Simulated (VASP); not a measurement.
# LaHg (Fm-3m) in VASP: a series of runs

Runs on LaHg. Level: PBE. Tasks: single point, relaxation of cell and atoms.

All numbers are computed with VASP 6.6.1; they aren't measurements. Logs are shortened: lines on timing, memory, paths and dates and some standing lists are left out, and cuts for length are marked.

## Step 1: The undisturbed crystal

Symmetry: Fm-3m, No. 225, cubic system. Conventional cell: a = 6.515 Å, b = 6.515 Å, c = 6.515 Å, α = 90.00°, β = 90.00°, γ = 90.00°. La (site symmetry m-3m) is surrounded by 6 Hg at 3.26 Å. Hg (site symmetry m-3m) is surrounded by 6 La at 3.26 Å.

The cell was built by a generator and needn't be a form met in nature.

## Step 2: Single point, PBE (species swapped into the ErAs type (Fm-3m, No. 225))

INCAR

```
SYSTEM = LaHg
ALGO     = Fast           ! electronic algorithm
EDIFF    = 1E-6           ! SCF threshold, eV
ENCUT    = 520            ! plane-wave cutoff, eV
GGA      = PE             ! functional
ISIF     = 2              ! what is computed and relaxed
ISMEAR   = 0              ! smearing method
LASPH    = .True.         ! aspherical terms in the spheres
LCHARG   = .False.        ! write CHGCAR
LREAL    = .False.        ! projectors in reciprocal space
LWAVE    = .False.        ! write WAVECAR
NBANDS   = 18             ! bands
NELM     = 100            ! most SCF steps
PREC     = Accurate       ! precision mode
SIGMA    = 0.1            ! smearing width, eV
```

KPOINTS

```
k-points
0
Gamma
  14 14 14
  0 0 0
```

POSCAR

```
LaHg
1.0
    0.0000000000      3.2574656972      3.2574656972
    3.2574656972      0.0000000000      3.2574656972
    3.2574656972      3.2574656972      0.0000000000
La Hg
1 1
Direct
    0.5000000000      0.5000000000      0.5000000000
    0.0000000000      0.0000000000      0.0000000000
```

Potentials or basis: VASP PAW PBE potentials, release 64 (La, Hg).

Command:

```
$ cat potpaw_PBE.64/La/POTCAR potpaw_PBE.64/Hg/POTCAR > POTCAR
$ mpirun -np 1 vasp_std > vasp.out
```

OUTCAR:

```text
SYSTEM = LaHg
   EDIFF = 1E-6
   ENCUT = 520
   GGA = PE
   ISIF = 2
   ISMEAR = 0
   LASPH = .True.
   LREAL = .False.
   NELM = 100
   PREC = Accurate

 ion  position               nearest neighbor table
   1  0.500  0.500  0.500-   2 3.26   2 3.26   2 3.26   2 3.26   2 3.26   2 3.26
   2  0.000  0.000  0.000-   1 3.26   1 3.26   1 3.26   1 3.26   1 3.26   1 3.26

  LATTYP: Found a face centered cubic cell.
 ALAT       =     6.5149313944

  Lattice vectors:

 A1 = (   0.0000000000,   3.2574656972,   3.2574656972)
 A2 = (   3.2574656972,   0.0000000000,   3.2574656972)
 A3 = (   3.2574656972,   3.2574656972,   0.0000000000)

Analysis of symmetry for initial positions (statically):
=====================================================================
 Subroutine PRICEL returns:
 Original cell was already a primitive cell.

 Routine SETGRP: Setting up the symmetry group for a
 face centered cubic supercell.

 Subroutine GETGRP returns: Found 48 space group operations
 (whereof 48 operations were pure point group operations)
 out of a pool of 48 trial point group operations.

The static configuration has the point symmetry O_h .

Analysis of symmetry for dynamics (positions and initial velocities):
=====================================================================
 Subroutine PRICEL returns:
 Original cell was already a primitive cell.

 Routine SETGRP: Setting up the symmetry group for a
 face centered cubic supercell.

 Subroutine GETGRP returns: Found 48 space group operations
 (whereof 48 operations were pure point group operations)
 out of a pool of 48 trial point group operations.

The dynamic configuration has the point symmetry O_h .

 Subroutine INISYM returns: Found 48 space group operations
 (whereof 48 operations are pure point group operations),
 and found     1 'primitive' translations

----------------------------------------------------------------------------------------

                                     Primitive cell

  volume of cell :      69.1305

  direct lattice vectors                    reciprocal lattice vectors
     0.000000000  3.257465697  3.257465697    -0.153493558  0.153493558  0.153493558
     3.257465697  0.000000000  3.257465697     0.153493558 -0.153493558  0.153493558
     3.257465697  3.257465697  0.000000000     0.153493558  0.153493558 -0.153493558

  length of vectors
     4.606752168  4.606752168  4.606752168     0.265858641  0.265858641  0.265858641

  position of ions in fractional coordinates (direct lattice)
     0.500000000  0.500000000  0.500000000
     0.000000000  0.000000000  0.000000000

  ion indices of the primitive-cell ions
   primitive index   ion index
                 1           1
                 2           2

----------------------------------------------------------------------------------------

 KPOINTS: k-points

Automatic generation of k-mesh.
 Grid dimensions read from file:
 generate k-points for:   14   14   14

 Generating k-lattice:

  Cartesian coordinates                     Fractional coordinates (reciprocal lattice)
    -0.010963826  0.010963826  0.010963826     0.071428571  0.000000000  0.000000000
     0.010963826 -0.010963826  0.010963826     0.000000000  0.071428571  0.000000000
     0.010963826  0.010963826 -0.010963826     0.000000000  0.000000000  0.071428571

  Length of vectors
     0.018989903  0.018989903  0.018989903

  Shift w.r.t. Gamma in fractional coordinates (k-lattice)
     0.000000000  0.000000000  0.000000000

 Subroutine IBZKPT returns following result:
 ===========================================

 Found    104 irreducible k-points:

 Following reciprocal coordinates:
            Coordinates               Weight
  0.000000  0.000000  0.000000      1.000000
  0.071429  0.000000  0.000000      8.000000
  0.142857  0.000000  0.000000      8.000000
  0.214286  0.000000  0.000000      8.000000
  0.285714  0.000000  0.000000      8.000000
  0.357143  0.000000  0.000000      8.000000
[... 16 lines left out ...]
  0.214286  0.142857  0.000000     24.000000
  0.285714  0.142857  0.000000     24.000000
 [... further k-points ...]
   k-points           NKPTS =    104   k-points in BZ     NKDIM =    104   number of bands    NBANDS=     18
   number of dos      NEDOS =    301   number of ions     NIONS =      2
   total plane-waves  NPLWV =  46656
   dimension x,y,z NGX =    36 NGY =   36 NGZ =   36
   dimension x,y,z NGXF=    72 NGYF=   72 NGZF=   72
   ions per type =               1   1
   NGX,Y,Z   is equivalent  to a cutoff of  12.99, 12.99, 12.99 a.u.
   NGXF,Y,Z  is equivalent  to a cutoff of  25.98, 25.98, 25.98 a.u.
 SYSTEM =  LaHg
   PREC   = accura    normal or accurate (medium, high low for compatibility)
   ISTART =      0    job   : 0-new  1-cont  2-samecut
   ICHARG =      2    charge: 1-file 2-atom 10-const
   ISPIN  =      1    spin polarized calculation?
   LNONCOLLINEAR =      F non collinear calculations
   LSORBIT =      F    spin-orbit coupling
   LASPH  =      T    aspherical Exc in radial PAW
   ENCUT  =  520.0 eV  38.22 Ry    6.18 a.u.   8.57  8.57  8.57*2*pi/ulx,y,z
   NELM   =    100;   NELMIN=  2; NELMDL= -5     # of ELM steps
   EDIFF  = 0.1E-05   stopping-criterion for ELM
   LREAL  =      F    real-space projection
   EDIFFG = 0.1E-04   stopping-criterion for IOM
   NSW    =      0    number of steps for IOM
   IBRION =     -1    ionic relax: 0-MD 1-quasi-New 2-CG
   NFREE  =      0    steps in history (QN), initial steepest desc. (CG)
   ISIF   =      2    stress and relaxation
   ISYM   =      2    0-nonsym 1-usesym 2-fastsym
   POTIM  = 0.5000    time-step for ionic-motion
   TEBEG  =    0.0;   TEEND  =   0.0 temperature during run
   PSTRESS=    0.0 pullay stress
   NELECT =      23.0000    total number of electrons
   NUPDOWN=      -1.0000    fix difference up-down
   EMIN   =  10.00;   EMAX   =-10.00  energy-range for DOS
   EFERMI =   0.00;   METHOD = LEGACY
   ISMEAR =     0;   SIGMA  =   0.10  broadening in eV -4-tet -1-fermi 0-gaus
   EFERMI_NEDOS =   21; number of points for ismear=-14 and -15
   IALGO  =     68    algorithm
   IMIX   =      4    mixing-type and parameters
     AMIX     =   0.40;   BMIX     =  1.00
     AMIX_MAG =   1.60;   BMIX_MAG =  1.00
  volume/ion in A,a.u.               =      34.57       233.26
  Fermi-wavevector in a.u.,A,eV,Ry     =   1.134386  2.143679 17.508412  1.286832
  Thomas-Fermi vector in A             =   2.271090
   LORBIT       =      0    0 simple, 1 ext, 2 COOP (PROOUT), +10 PAW based schemes
   GGA     = PE    functional components
   LHFCALC =     F    Hartree Fock is set to
   AEXX    =    0.0000 exact exchange contribution
   IVDW    =     0    specifies the selected vdW correction
   LEPSILON=     F    determine dielectric tensor
   LRPA    =     F    only Hartree local field effects (RPA)
 non-spin polarized calculation
 RMM-DIIS sequential band-by-band and
 Gauss-broadening in eV      SIGMA  =   0.10
  energy-cutoff  :      520.00
  volume of cell :       69.13
 maximum number of plane-waves:      1877
 NGX is ok and might be reduce to    36
   NGX = 17   NGY = 17   NGZ = 17

 number of electron      23.0000001 magnetization

 Free energy of the ion-electron system (eV)
  ---------------------------------------------------
  ext. energy  EPLUGINS =         0.00000000
  ---------------------------------------------------
  free energy    TOTEN  =        -5.58822847 eV

  energy without entropy =       -5.56238662  energy(sigma->0) =       -5.57530754

 E-fermi :   4.9756     XC(G=0):  -9.4363

 val. band max:        4.9753996228   @ k =   0.5000   0.2857   0.1429
 cond. band min:       4.9823227940   @ k =   0.4286   0.1429   0.0714
 fundamental gap:      0.0069231712
 Fermi energy:         4.9755898128

 k-point     1 :       0.0000    0.0000    0.0000
  band No.  band energies     occupation
      1     -28.3857      2.00000
      2     -11.9464      2.00000
      3     -11.9464      2.00000
      4     -11.9464      2.00000
      5      -2.5833      2.00000
      6      -2.5833      2.00000
[... 10 lines left out ...]
     17       6.4478      0.00000
     18       6.5690      0.00000

 k-point     2 :       0.0714    0.0000    0.0000
  band No.  band energies     occupation
      1     -28.3850      2.00000
      2     -11.9598      2.00000
      3     -11.9494      2.00000
      4     -11.9494      2.00000
      5      -2.5690      2.00000
      6      -2.5690      2.00000
[... 10 lines left out ...]
     17       6.4446      0.00000
     18       6.5477      0.00000

 k-point     3 :       0.1429    0.0000    0.0000
  band No.  band energies     occupation
      1     -28.3828      2.00000
      2     -11.9969      2.00000
      3     -11.9577      2.00000
      4     -11.9577      2.00000
      5      -2.5286      2.00000
      6      -2.5286      2.00000
[... 10 lines left out ...]
     17       6.4459      0.00000
     18       6.5371      0.00000

 k-point     4 :       0.2143    0.0000    0.0000
  band No.  band energies     occupation
      1     -28.3796      2.00000
      2     -12.0495      2.00000
      3     -11.9696      2.00000
      4     -11.9696      2.00000
      5      -2.4692      2.00000
      6      -2.4692      2.00000
[... 10 lines left out ...]
     17       6.4474      0.00000
     18       6.4527      0.00000

 k-point     5 :       0.2857    0.0000    0.0000
  band No.  band energies     occupation
      1     -28.3761      2.00000
      2     -12.1068      2.00000
      3     -11.9827      2.00000
      4     -11.9827      2.00000
      5      -2.4018      2.00000
      6      -2.4018      2.00000
[... 10 lines left out ...]
     17       6.4457      0.00000
     18       6.4766      0.00000

 k-point     6 :       0.3571    0.0000    0.0000
  band No.  band energies     occupation
      1     -28.3729      2.00000
      2     -12.1574      2.00000
      3     -11.9945      2.00000
      4     -11.9945      2.00000
      5      -2.3406      2.00000
      6      -2.3406      2.00000
[... 10 lines left out ...]
     17       6.4437      0.00000
     18       6.4546      0.00000

 k-point     7 :       0.4286    0.0000    0.0000
  band No.  band energies     occupation
      1     -28.3707      2.00000
      2     -12.1918      2.00000
      3     -12.0026      2.00000
      4     -12.0026      2.00000
      5      -2.3055      2.00000
      6      -2.2999      2.00000
[... 10 lines left out ...]
     17       6.4418      0.00000
     18       6.4470      0.00000

 k-point     8 :       0.5000    0.0000    0.0000
  band No.  band energies     occupation
      1     -28.3699      2.00000
      2     -12.2040      2.00000
      3     -12.0055      2.00000
      4     -12.0055      2.00000
      5      -2.3004      2.00000
      6      -2.2865      2.00000
[... 10 lines left out ...]
     17       6.4366      0.00000
     18       6.4382      0.00000
[... 229 lines left out ...]
     17       6.4433      0.00000
     18       6.4873      0.00000

 k-point    20 :      -0.1429    0.0714    0.0000
  band No.  band energies     occupation
      1     -28.3812      2.00000
      2     -12.0204      2.00000
      3     -11.9655      2.00000
      4     -11.9632      2.00000
      5      -2.5308      2.00000
      6      -2.4756      2.00000
[... 10 lines left out ...]
     17       6.4379      0.00000
     18       6.5219      0.00000

 k-point    21 :      -0.0714    0.0714    0.0000
  band No.  band energies     occupation
      1     -28.3837      2.00000
      2     -11.9801      2.00000
      3     -11.9549      2.00000
      4     -11.9539      2.00000
      5      -2.5619      2.00000
      6      -2.5324      2.00000
[... 10 lines left out ...]
     17       6.4395      0.00000
     18       6.5548      0.00000

 k-point    22 :       0.1429    0.1429    0.0000
  band No.  band energies     occupation
      1     -28.3819      2.00000
      2     -12.0067      2.00000
      3     -11.9622      2.00000
      4     -11.9622      2.00000
      5      -2.5673      2.00000
      6      -2.4843      2.00000
[... 10 lines left out ...]
     17       6.4040      0.00000
     18       6.7320      0.00000

 k-point    23 :       0.2143    0.1429    0.0000
  band No.  band energies     occupation
      1     -28.3796      2.00000
      2     -12.0395      2.00000
      3     -11.9720      2.00000
      4     -11.9714      2.00000
      5      -2.5465      2.00000
      6      -2.4439      2.00000
[... 10 lines left out ...]
     17       6.3953      0.00000
     18       6.5870      0.00000

 k-point    24 :       0.2857    0.1429    0.0000
  band No.  band energies     occupation
      1     -28.3766      2.00000
      2     -12.0815      2.00000
      3     -11.9860      2.00000
      4     -11.9829      2.00000
      5      -2.5025      2.00000
      6      -2.4035      2.00000
[... 10 lines left out ...]
     17       6.3952      0.00000
     18       6.4529      0.00000

 [... further k-points ...]

------------------------ aborting loop because EDIFF is reached ----------------------------------------

  FORCE on cell =-STRESS in cart. coord.  units (eV):
  Direction    XX          YY          ZZ          XY          YZ          ZX
  --------------------------------------------------------------------------------------
  -------------------------------------------------------------------------------------
  Total        0.0080831      0.0080831      0.0080831      0.0000000      0.0000000      0.0000000
  in kB        0.1873352      0.1873352      0.1873352      0.0000000      0.0000000      0.0000000
  external PRESSURE =       0.1873352 kB  Pullay stress =       0.0000000 kB

 VOLUME and BASIS-vectors are now :
 -----------------------------------------------------------------------------
  energy-cutoff  :      520.00
  volume of cell :       69.13
      direct lattice vectors                 reciprocal lattice vectors
     0.000000000  3.257465697  3.257465697    -0.153493558  0.153493558  0.153493558
     3.257465697  0.000000000  3.257465697     0.153493558 -0.153493558  0.153493558
     3.257465697  3.257465697  0.000000000     0.153493558  0.153493558 -0.153493558

 POSITION                                       TOTAL-FORCE (eV/Angst)
 -----------------------------------------------------------------------------------
      3.25747      3.25747      3.25747         0.000000     -0.000000      0.000000
      0.00000      0.00000      0.00000        -0.000000      0.000000     -0.000000
 -----------------------------------------------------------------------------------
    total drift:                                0.000000      0.000000      0.000000

  FREE ENERGIE OF THE ION-ELECTRON SYSTEM (eV)
  ---------------------------------------------------
  free  energy   TOTEN  =        -5.5882284662 eV

  energy  without entropy=       -5.5623866221  energy(sigma->0) =       -5.57530754
```

Run time: 4.1 min. Hardware: 1 thread of Intel Xeon Platinum 8559C (Emerald Rapids), shared host; peak memory 0.36 GiB.

What came out:

```yaml
Free_energy: -5.5882 eV
Pressure: 0.0 GPa
Band_gap_on_the_k_mesh: none (metal or under the smearing width)
```

The run has no spin-orbit coupling, so splittings on Hg, La are missing.

[end of part 1 of 2]
